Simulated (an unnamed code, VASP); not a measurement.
# SrMn2As2: VASP beside the unnamed code, part 2 of 2

One calculation is typed for both programs; each brings its own data sets and cutoff. How far apart do they land? The cell is taken from a series of VASP runs on this material, whose earlier steps may have relaxed, scaled or displaced it; both programs get it as it stands.

VASP 6.6.1 and the unnamed code.

So far: Starting point; VASP: relaxation of cell and atoms, PBEsol.

### 3. The unnamed code: relaxation of cell and atoms, PBEsol

Level of this step: the unnamed code beside VASP: Kohn-Sham DFT, plane waves, PBEsol (unnamed code).

The unnamed code runs on its default PAW (the set named soft_2) files.

The same cell, functional, mesh and smearing now go to the unnamed code, which takes its cutoff from its data sets.

Contents of input.yaml:

```yaml
crystal:
  lattice:
    - [4.0763099881, 0.0, 0.0]
    - [-2.0381549941, 3.5301880034, 0.0]
    - [0.0, 0.0, 7.351467]
  atoms:
    - { symbol: Sr, position: [0.0, 0.0, 0.0] }
    - { symbol: As, position: [0.3333333333, 0.6666666667, 0.282043] }
    - { symbol: As, position: [0.6666666667, 0.3333333333, 0.717957] }
    - { symbol: Mn, position: [0.3333333333, 0.6666666667, 0.612317], spin: 4.0 }
    - { symbol: Mn, position: [0.6666666667, 0.3333333333, 0.387683], spin: -4.0 }
hamiltonian:
  xc: pbesol
  pseudopotentials: { kind: paw }
magnetization:
  spin_polarized: true
kpoints:
  mp_grid: { grid: [8, 8, 4] }
scf:
  occupations: { method: methfessel_paxton, width: 0.15 }
relax:
  f_tol: 0.01
  max_steps: 60
  cell: { stress_tol: 0.05 }
output:
  forces: true
  stress: true
```

Launch:

```bash
> dft run input.yaml --threads 4 --pin off --max-ram 9216MiB --backend cpu --events-out ev --progress --plain --runs-dir out
```

Numbers of over 12 decimals in the logs are rounded to 6 here.

The log of the run:

```text
Engine: dft, aarch64-unknown-linux-gnu
Pseudopotentials: kind: paw
Pseudopotential: Sr, paw, valence charge 10, recommended cutoff 420 eV (normal), Sr.paw
Pseudopotential: As, paw, valence charge 15, recommended cutoff 420 eV (normal), As.paw
Pseudopotential: Mn, paw, valence charge 15, recommended cutoff 420 eV (normal), Mn.paw
Functional definition: PBEsol
  exchange = pbesol_x
  correlation = pbesol_c
Crystal: 5 atoms, lattice volume = 105.789 Å³
Basis set: ecut = 420 eV, 2053 PW (Γ), exchange–correlation on 60×60×100 points (8 copies of the dense FFT grid, shifted against one another)
Bands: 47, of which v1, the nominal top of the filled ones, is band 35 counted from 1 (34 counted from 0)
Symmetry: 6 space group operations
Space group: P3m1 (ITA 156), of the structure as read, at distance tolerance 4.7e-5 Å
Magnetic group: BNS 164.87 (UNI 1317), of the structure as read, at distance tolerance 4.7e-5 Å
k-points: 35 of 256 (time reversal used)
Non-local potential: Sr, projectors of the file, l = 0: 3, l = 1: 2, l = 2: 2
Non-local potential: As, projectors of the file, l = 0: 2, l = 1: 2, l = 2: 3, l = 3: 1
Non-local potential: Mn, projectors of the file, l = 0: 3, l = 1: 2, l = 2: 3, l = 3: 1
PAW form: soft (Blöchl's): semilocal exchange-correlation on the pseudo side does not see the compensation charge
PAW frozen core: Sr, regenerated for the run's functional, and the local potential with it (the file was generated under x = pbe(κ = 0.804, μ = 0.219515), c = pbe(β = 0.066725))
PAW frozen core: As, regenerated for the run's functional, and the local potential with it (the file was generated under x = pbe(κ = 0.804, μ = 0.219515), c = pbe(β = 0.066725))
PAW frozen core: Mn, regenerated for the run's functional, and the local potential with it (the file was generated under x = pbe(κ = 0.804, μ = 0.219515), c = pbe(β = 0.066725))
PAW one-centre angular grid: Sr, 110 points (default); XC on 64 Gauss nodes
PAW one-centre angular grid: As, 590 points (default); XC on 64 Gauss nodes
PAW one-centre angular grid: Mn, 590 points (default); XC on 64 Gauss nodes
Initial density: superposition of atomic densities (chi_scale 0.1, normalization cell, long waves kept (reshape's long-wave potential 0.12 eV rms))
Starting moments: Σ|m| = 8 μB on 2 of 5 sites
Starting magnetic order: antiferromagnet; an inversion exchanges its spin sublattices: spin-degenerate at every k-point
Initial wavefunctions: pseudopotential atomic-orbital guess
Functional: x = pbesol(κ = 0.804, μ = 0.123457), c = pbesol(β = 0.046)
SCF iter   1: F=—  HF=-20858.137337 eV  |F-HF|=—  |Δ(HF+E_count)|=         —  Δρ=2.06e-2 (↑2.06e-2 ↓2.06e-2)  dr2=4.55e0  dr2_m=3.42e-2  M=0.000 μB ∫|m|=8.007 μB  β_m=0.30  ethr=3.10e-3  ⟨swp⟩=7.6  Hψ=14864  notcnv=0  defer=4
Mixer restart at iter 1: flushing history
preconditioner: auto → Kerker (q_TF=auto, 2.547 Å⁻¹)  [metal: Δε(μ)=0.047 eV  Ē_g=9.727 eV  σ=0.150 eV  W_gap=0.17  n_scr=34 (ndim 8)  ℏωp=20.4 eV  f_vac=0.000  D(μ)=2.24/eV (n_scr^D=10)]
spin=Collinear: Kerker preconditioning applied to the charge; magnetization (m = ρ↑ − ρ↓) channel mixes plain (no charge-response kernel on spin).
SCF iter   2: F=—  HF=-20858.118317 eV  |F-HF|=—  |Δ(HF+E_count)|=   1.90e-2  Δρ=1.59e-2 (↑1.59e-2 ↓1.59e-2)  dr2=2.82e0  dr2_m=2.02e-2  M=-0.000 μB ∫|m|=7.975 μB  β_m=0.65  ethr=3.10e-3  ⟨swp⟩=2.1  Hψ=4273  notcnv=0  defer=382
SCF iter   3: F=—  HF=-20858.277694 eV  |F-HF|=—  |Δ(HF+E_count)|=   1.59e-1  Δρ=6.98e-3 (↑6.98e-3 ↓6.97e-3)  dr2=1.29e-1  dr2_m=2.97e-2  M=0.000 μB ∫|m|=7.784 μB  β_m=0.73  ethr=3.10e-3  ⟨swp⟩=2.8  Hψ=5008  notcnv=0  defer=382
SCF iter   4: F=—  HF=-20858.281406 eV  |F-HF|=—  |Δ(HF+E_count)|=         —  Δρ=7.30e-3 (↑7.28e-3 ↓7.30e-3)  dr2=4.33e-2  dr2_m=4.51e-2  M=0.000 μB ∫|m|=7.595 μB  β_m=0.73  ethr=1.84e-4  ⟨swp⟩=2.2  Hψ=5859  notcnv=0  defer=360
Mixer restart at iter 4: flushing history
SCF iter   5: F=—  HF=-20858.267916 eV  |F-HF|=—  |Δ(HF+E_count)|=   1.35e-2  Δρ=2.73e-3 (↑2.73e-3 ↓2.72e-3)  dr2=2.03e-2  dr2_m=5.04e-3  M=-0.000 μB ∫|m|=7.577 μB  β_m=0.86  ethr=6.19e-5  ⟨swp⟩=2.0  Hψ=5521  notcnv=0  defer=382
SCF iter   6: F=—  HF=-20858.266173 eV  |F-HF|=—  |Δ(HF+E_count)|=   1.74e-3  Δρ=1.99e-3 (↑1.95e-3 ↓1.99e-3)  dr2=1.25e-2  dr2_m=4.57e-4  M=0.000 μB ∫|m|=7.565 μB  β_m=0.71  ethr=2.89e-5  ⟨swp⟩=2.0  Hψ=5462  notcnv=0  defer=388
SCF iter   7: F=—  HF=-20858.264128 eV  |F-HF|=—  |Δ(HF+E_count)|=   2.05e-3  Δρ=7.31e-4 (↑7.28e-4 ↓7.31e-4)  dr2=2.02e-3  dr2_m=3.43e-4  M=-0.000 μB ∫|m|=7.578 μB  β_m=0.85  ethr=1.79e-5  ⟨swp⟩=2.0  Hψ=5980  notcnv=0  defer=388
SCF iter   8: F=—  HF=-20858.264301 eV  |F-HF|=—  |Δ(HF+E_count)|=   1.74e-4  Δρ=4.54e-4 (↑4.50e-4 ↓4.54e-4)  dr2=9.56e-4  dr2_m=7.99e-5  M=0.000 μB ∫|m|=7.580 μB  β_m=0.74  ethr=2.88e-6  ⟨swp⟩=2.0  Hψ=5102  notcnv=0  defer=388
SCF iter   9: F=—  HF=-20858.264015 eV  |F-HF|=—  |Δ(HF+E_count)|=   2.86e-4  Δρ=1.79e-4 (↑1.79e-4 ↓1.79e-4)  dr2=1.94e-4  dr2_m=8.38e-6  M=-0.000 μB ∫|m|=7.586 μB  β_m=0.87  ethr=1.37e-6  ⟨swp⟩=2.0  Hψ=5108  notcnv=0  defer=388
[...]
SCF iter  15: F=—  HF=-20858.249888 eV  |F-HF|=—  |Δ(HF+E_count)|=   2.56e-7  S|Δr|=    0.00e0  Δρ=5.21e-6 (↑5.20e-6 ↓5.21e-6)  dr2=6.02e-7  dr2_m=3.54e-9  M=0.000 μB ∫|m|=7.595 μB  β_m=0.86  ethr=4.85e-9  ⟨swp⟩=2.0  Hψ=3415  notcnv=0  defer=388
SCF iter  16: F=—  HF=-20858.249888 eV  |F-HF|=—  |Δ(HF+E_count)|=   4.78e-8  S|Δr|=    0.00e0  Δρ=4.78e-6 (↑4.78e-6 ↓3.94e-6)  dr2=1.50e-7  dr2_m=2.10e-9  M=0.000 μB ∫|m|=7.595 μB  β_m=0.78  ethr=8.59e-10  ⟨swp⟩=2.3  Hψ=4129  notcnv=0  defer=388
SCF iter  17: F=-20858.249888 eV  HF=-20858.249888 eV  |F-HF|=1.19e-8  |Δ(HF+E_count)|=   2.73e-8  S|Δr|=    0.00e0  Δρ=2.14e-6 (↑2.14e-6 ↓2.02e-6)  dr2=1.42e-8  dr2_m=1.54e-9  M=-0.000 μB ∫|m|=7.595 μB  ethr=1.43e-10  ⟨swp⟩=4.0  Hψ=9207  notcnv=0
SCF 1 converged in 17 iterations: F = -20858.249888 eV  dr2 = 1.42e-8
  greatest PAW one-centre occupation: 1.002 electrons in one spin orbital (limit 2), on the Mn atom at site 3 (counted from 0), in its partial waves of l = 1
relax step   1: F+E_penalty+E_count = -20858.24988816 eV  Δ(F+E_penalty+E_count) = +0.000e0 eV  max|allowed force component| = 3.498e-1 eV/Å  Δτ_max = 0.0000 Å  P = -0.459 GPa  Ω = 105.789 Å³  (17 SCF iters, dr2 threshold 1.00e-7 eV, accepted)
[...]
relax step   2: F+E_penalty+E_count = -20858.28518452 eV  Δ(F+E_penalty+E_count) = -3.530e-2 eV  max|allowed force component| = 1.791e-1 eV/Å  Δτ_max = 0.0334 Å  P = +0.406 GPa  Ω = 104.355 Å³  energy of the carried Pulay correction = +2.032e-4 eV  (10 SCF iters, dr2 threshold 5.00e-7 eV, accepted)
[...]
relax step   3: F+E_penalty+E_count = -20858.28997302 eV  Δ(F+E_penalty+E_count) = -4.789e-3 eV  max|allowed force component| = 4.582e-2 eV/Å  Δτ_max = 0.0142 Å  P = +0.035 GPa  Ω = 105.296 Å³  energy of the carried Pulay correction = +6.953e-5 eV  (8 SCF iters, dr2 threshold 5.00e-7 eV, accepted)
[...]
relax step   4: F+E_penalty+E_count = -20858.29025495 eV  Δ(F+E_penalty+E_count) = -2.819e-4 eV  max|allowed force component| = 7.956e-3 eV/Å  Δτ_max = 0.0037 Å  P = +0.006 GPa  Ω = 105.295 Å³  energy of the carried Pulay correction = +6.973e-5 eV  (8 SCF iters, dr2 threshold 1.31e-7 eV, accepted)
[...]
relax step   5: F+E_penalty+E_count = -20858.29018811 eV  Δ(F+E_penalty+E_count) = +6.683e-5 eV  max|allowed force component| = 7.918e-3 eV/Å  Δτ_max = 0.0000 Å  P = +0.007 GPa  Ω = 105.295 Å³  stress off target by 2.12e-2 GPa  SCF on the basis re-selected at this cell (its energy is not comparable with the rows above)  (10 SCF iters)
basis re-selected at this cell: Δ(F+E_penalty+E_count) = +6.683e-5 eV, ΔP = +0.000 GPa vs the last step (what re-selecting the basis moved, of the pressure what is left beyond the Pulay correction that the steps carried, after the strain that the cell walked since its last selection, with what the two solves' SCF thresholds leave and, on support functions, any second-order correction that the steps lacked; it is no measure of the basis error at this ecutwfc). The dense FFT grid was sized anew with the basis: this SCF ran on 30×30×48 points, the steps before it on 30×30×50, so part of this shift can come from that change (see relax.cell in the input reference). [rest of the remark cut]
SCF converged after 10 iterations
Stability not checked: this state was not tested for a lower state beside it, because cold or Methfessel-Paxton smearing, or corrected tetrahedra, fill the levels in a way that the test cannot read (fill_not_monotonic; see scf.lower_state_search)
Magnetization: 0.0000 μB (35.0000 up, 35.0000 down)
Absolute magnetization: 7.6265 μB (∫|ρ↑−ρ↓|, with the PAW one-centre terms)
Spin contamination: 3.6665 ħ² per cell (⟨S²⟩ above its minimum at these occupations)
Per-site moments (μB) at R_I (Å): [(-3.062085134393013e-8, 1.279721), (0.010516, 0.982035), (-0.010517, 0.982036), (3.274577, 0.982035), (-3.274572, 0.982036)]
Free energy (F): -20858.290188 eV
Harris-Foulkes:  -20858.290188 eV  (|F-HF|=1.09e-11)
Internal energy: -20858.289847 eV  (E = F + TS)
E sigma→0 (E₀):  -20858.290103 eV
Entropy (-TS):   -0.000341 eV (-0.068 meV/atom)
Fermi energy:    11.033240 eV
--- Per-component energies (eV) ---
  E_band       = -1102.253609
  E_kinetic    = 1061.827875
  E_local      = -9886.514378  (includes V_loc(G=0)·N_el)
  E_nonlocal   = -636.344097
  E_hartree    = 4577.542463
  E_xc         = -554.560272
  E_vxc        = -609.987747  (∫ρ·V_xc dr)
  E_paw        = -8778.826940  (= ΣΔE_a)
  E_vpaw       = -186.320049  (= ΣTr[D̂ρ^β])
  E_aug_tail   = -0.000002  (compensation charges beyond the density's cutoff)
  E_ewald      = -6643.821002
  E_core_change = 2.406505  (= ΣΔE_core)
  E_smearing   = -0.000341  (= −TS)
  E_closure    = -0.000000  (closes the sum)
  Σ components = -20858.290188   (vs F -20858.290188, Δ=0.00e0)
--- Forces (eV/Å), atoms counted from 1 ---
  atom   1  Sr    -0.00000000    -0.00000000    -0.00007420
  atom   2  As    -0.00000000    -0.00000000    -0.00787929
  atom   3  As     0.00000000     0.00000000     0.00791823
  atom   4  Mn    -0.00000000    -0.00000000    -0.00558998
  atom   5  Mn     0.00000000     0.00000000     0.00562581
  max |Σ_I F_I| component: 5.72e-7 eV/Å
--- Stress (GPa, compression-positive) ---
       -0.000724       0.000000       0.000000
        0.000000      -0.000724       0.000000
        0.000000       0.000000       0.021235
  P = ⅓ Tr σ = 0.0066 GPa (0.066 kbar)
--- Relaxed structure (4 steps of the walk, 4 accepted, 1 SCFs on fresh bases) ---
  F+E_penalty+E_count = -20858.29018811 eV   max|allowed force component| = 7.918e-3 eV/Å   (the final SCF, on the basis selected at the relaxed cell)
  cell:  # Å, volume = 105.2947 Å³
    - [4.118182, 2.9164062989753015e-11, -1.605102932145863e-18]
    - [-2.059091, 3.566450, 8.025514661096694e-19]
    - [-2.894740898438131e-18, 0, 7.169101]
  atoms:
    - { symbol: Sr, position: [0, 0, 1.6762839831360106e-6] }
    - { symbol: As, position: [0.333333, 0.666667, 0.277980] }
    - { symbol: As, position: [0.666667, 0.333333, 0.722020] }
    - { symbol: Mn, position: [0.333333, 0.666667, 0.610056] }
    - { symbol: Mn, position: [0.666667, 0.333333, 0.389943] }
```

The job ended after 51 s (4 threads of Arm Neoverse V1, shared host; peak memory 0.62 GiB).

### 4. Comparison

Known differences besides the potentials themselves: both relaxations stop at a tolerance, which leaves soft axes loose, and VASP keeps its plane-wave basis; the data sets hold 70 valence electrons in the unnamed code (default PAW (the set named soft_2) files) and 46 in VASP; the cutoff is 420 eV in the unnamed code and 450 eV in VASP; the unnamed code makes its cores anew for this functional, VASP keeps those of its PBE data sets; the unnamed code adds a Pulay correction to the stress that steers its cell, VASP none; site moments are counted in spheres of each program's own size. Total energies have different zeros and are not compared.

Compared:

```csv
quantity,unnamed code,VASP,difference
volume (Å³),105.29,105.50,-0.19 %
"edge a after relaxation, in the typed setting (Å)",4.118,4.120,-0.05 %
"edge c after relaxation, in the typed setting (Å)",7.169,7.176,-0.09 %
moment on Mn4 (μB),3.27,3.44,-0.17
moment on Mn5 (μB),-3.27,-3.44,+0.17
```

The walks stopped with 0.01 GPa left in the unnamed code and -0.04 GPa in VASP; each walk ends within a tolerance, so the volume difference is uncertain by about these residues over the bulk modulus, most in soft cells.

### 5. The unnamed code: single point, HSE06

A single point gives forces, pressure and levels at one fixed geometry, so differences don't come from the geometry; what else differs is listed under the comparison.

The cell is taken from a series of VASP runs on this material, whose earlier steps may have relaxed, scaled or displaced it; both programs get it as it stands.

Contents of input.yaml:

```yaml
crystal:
  lattice:
    - [4.0763099881, 0.0, 0.0]
    - [-2.0381549941, 3.5301880034, 0.0]
    - [0.0, 0.0, 7.351467]
  atoms:
    - { symbol: Sr, position: [0.0, 0.0, 0.0] }
    - { symbol: As, position: [0.3333333333, 0.6666666667, 0.282043] }
    - { symbol: As, position: [0.6666666667, 0.3333333333, 0.717957] }
    - { symbol: Mn, position: [0.3333333333, 0.6666666667, 0.612317], spin: 4.8 }
    - { symbol: Mn, position: [0.6666666667, 0.3333333333, 0.387683], spin: -4.8 }
hamiltonian:
  xc: { exchange: pbe, correlation: pbe, exx: { coeff: 0.25, omega: 0.2 } }
  pseudopotentials: { kind: paw }
magnetization:
  spin_polarized: true
kpoints:
  mp_grid: { grid: [6, 6, 3] }
scf:
  occupations: { method: methfessel_paxton, width: 0.15 }
  n_extra_bands: 11
output:
  forces: true
  stress: true
  eigenvalues: true
```

The log of the run:

```text
[...]
k-point 0 ↑: bands = [... 31 lower, 8.8320, 10.0054, 11.2589, 11.2589, 12.8161, 13.3896, 13.3896, 13.8500, ... 7 higher]
  k-point 1 ↑: bands = [... 31 lower, 8.8973, 9.0292, 11.0958, 11.0958, 13.0092, 13.4725, 13.4725, 14.4886, ... 7 higher]
  k-point 2 ↑: bands = [... 31 lower, 8.7904, 9.5869, 9.9637, 10.6627, 12.4990, 13.5494, 13.5533, 14.2062, ... 7 higher]
  k-point 16 ↓: bands = [... 31 lower, 7.4842, 8.0324, 8.6511, 8.7484, 12.9367, 12.9829, 13.0010, 14.1285, ... 7 higher]
[key lines of the parts left out:]
Magnetization: 0.0000 μB (35.0000 up, 35.0000 down)
Free energy (F): -21061.521532 eV
Fermi energy:    11.441230 eV
P = ⅓ Tr σ = 10.0469 GPa (100.469 kbar)
```

Elapsed: 3.4 min, on 4 threads; peak memory 2.8 GiB.

The run ends at a pressure of 10.05 GPa, with forces up to 1.4 eV/Å.

### 6. VASP: single point, HSE06

The same cell, functional, mesh and smearing now go to VASP, with its own data sets and cutoff.

The run reads the wave functions of an earlier VASP run, which isn't shown here.

Contents of INCAR:

```
SYSTEM = SrMn2As2
PREC = Accurate
ENCUT = 400
EDIFF = 1E-07
NELM = 200
ISMEAR = 1
SIGMA = 0.15
LREAL = .FALSE.
ALGO = Normal
LHFCALC = .TRUE.
AEXX = 0.25
GGA = PE
HFSCREEN = 0.2
LASPH = .TRUE.
NBANDS = 31
ISPIN = 2
MAGMOM = 0 0 0 4.8 -4.8
LMAXMIX = 4
PRECFOCK = Fast
LORBIT = 11
LWAVE = .FALSE.
LCHARG = .FALSE.
KPAR = 8
```

Contents of POSCAR:

```
SrMn2As2
1.0
    4.0763099881      0.0000000000      0.0000000000
   -2.0381549941      3.5301880034      0.0000000000
    0.0000000000      0.0000000000      7.3514670000
Sr As Mn
1 2 2
Direct
    0.0000000000      0.0000000000      0.0000000000
    0.3333333333      0.6666666667      0.2820430000
    0.6666666667      0.3333333333      0.7179570000
    0.3333333333      0.6666666667      0.6123170000
    0.6666666667      0.3333333333      0.3876830000
```

Contents of KPOINTS:

```
Automatic mesh
0
Gamma
6 6 3
0 0 0
```

The projector-augmented-wave data sets are Sr_sv, As and Mn_pv (PBE family, release 64).

Launch:

```bash
> mpirun -np 8 vasp_std
```

The log of the run:

```text
[banner, memory and clock lines left out]
running    8 mpi-ranks, on    1 nodes
[...]
[... a notice as in an earlier step ...]

 LDA part: xc-table for (Slater+PW92), standard interpolation
 found WAVECAR, reading the header
 POSCAR, INCAR and KPOINTS ok, starting setup
[...]
reading WAVECAR
 the WAVECAR file was read successfully
 initial charge from wavefunction
 entering main loop
       N       E                     dE             d eps       ncg     rms          rms(c)
DAV:   1    -0.425225923328E+02   -0.42523E+02   -0.27022E+00  2570   0.187E+01    0.782E+00
DAV:   2    -0.430582348661E+02   -0.53564E+00   -0.12171E+00  2667   0.931E+00    0.554E+00
DAV:   3    -0.431175166149E+02   -0.59282E-01   -0.27233E-01  2569   0.306E+00    0.348E+00
DAV:   4    -0.431158185472E+02    0.16981E-02   -0.33199E-02  2617   0.105E+00    0.206E+00
[...]
DAV:  10    -0.431155901621E+02    0.25531E-05   -0.39660E-06  3001   0.111E-02    0.749E-02
DAV:  11    -0.431155895332E+02    0.62890E-06   -0.11924E-06  2585   0.753E-03    0.438E-02
DAV:  12    -0.431155896076E+02   -0.74381E-07   -0.37620E-07  2277   0.386E-03
   1 F= -.43115590E+02 E0= -.43115763E+02  d E =0.521154E-03  mag=     0.0000
```

Parts of OUTCAR (step 6):

```text
 POSITION                                       TOTAL-FORCE (eV/Angst)
 -----------------------------------------------------------------------------------
      0.00000      0.00000      0.00000         0.000000      0.000000      0.000000
     -0.00000      2.35346      2.07343        -0.000000     -0.000000     -1.443844
      2.03815      1.17673      5.27804         0.000000      0.000000      1.443844
     -0.00000      2.35346      4.50143        -0.000000      0.000000      0.306324
      2.03815      1.17673      2.85004        -0.000000     -0.000000     -0.306324
 -----------------------------------------------------------------------------------
    total drift:                               -0.000001      0.000000      0.000001

  FREE ENERGIE OF THE ION-ELECTRON SYSTEM (eV)
  ---------------------------------------------------
  free  energy   TOTEN  =       -43.1155896076 eV

  energy  without entropy=      -43.1161107613  energy(sigma->0) =      -43.11576333

 magnetization (x)
# of ion       s       p       d       tot
------------------------------------------
    1        0.000   0.000   0.000   0.000
    2        0.001   0.015  -0.009   0.007
    3       -0.001  -0.015   0.009  -0.007
    4        0.049   0.070   4.084   4.203
    5       -0.049  -0.070  -4.084  -4.203
--------------------------------------------------
tot          0.000   0.000   0.000   0.000

[... 3 further parts left out ...]
[key lines of the parts left out:]
E-fermi :   5.5961
```

Methfessel-Paxton smearing is not meant for a cell with a gap.

### 7. Comparison

What differs besides the data sets and the points named for the pairs above, as far as they apply: exact exchange at q = 0 is treated differently, which shows on coarse meshes; VASP keeps PBE cores, the unnamed code makes them for the functional; the cutoff is 420 eV in the unnamed code and 400 eV in VASP; VASP takes a coarser grid for exact exchange (PRECFOCK = Fast). Total energies have different zeros and are not compared.

Compared:

```csv
quantity,unnamed code,VASP,difference
gap on the k mesh (eV),0.410,0.411,-0.001
moment on Mn4 (μB),4.05,4.20,-0.16
moment on Mn5 (μB),-4.05,-4.20,+0.16
```

Forces (eV/Å; atoms numbered as in POSCAR):

```csv
atom,"unnamed code x, y, z","VASP x, y, z"
Sr1,"0.000, 0.000, 0.000","0.000, 0.000, 0.000"
As2,"0.000, 0.000, -1.446","0.000, 0.000, -1.444"
As3,"0.000, 0.000, 1.446","0.000, 0.000, 1.444"
Mn4,"0.000, 0.000, 0.294","0.000, 0.000, 0.306"
Mn5,"0.000, 0.000, -0.294","0.000, 0.000, -0.306"
```

The forces differ by 4.6 meV/Å r.m.s., which is 0.8 % of the r.m.s. force of 0.54 eV/Å (both taken over all components). A gap on the mesh is an upper bound, since the band edges may lie between its points.

### 8. Summary of results

```
difference in volume (relaxation of cell and atoms, PBEsol) : -0.19 %
r.m.s. force difference (single point, HSE06)               : 0.85 % of the r.m.s. force
```

**Reading.** The r.m.s. force difference is 0.85 % of the r.m.s. force (single point, HSE06), within the 3 % picked in this series as the mark of a large difference. Such differences can come from data sets, numerical settings and the points named under the comparisons, not from the functional's error against experiment.

[Lines on the potential files, build, host, timing and source positions are cut from VASP's logs without a mark.]

[Logs are printed without paths, hosts, clocks, repeated set-up lines and the standing remarks that a program may print on its own settings, such as how far it seeks lower states.]

[Hosts, paths, dates, database ids (printed as entryN), source tags and the programs' standing remarks are cut or masked in the printed files.]
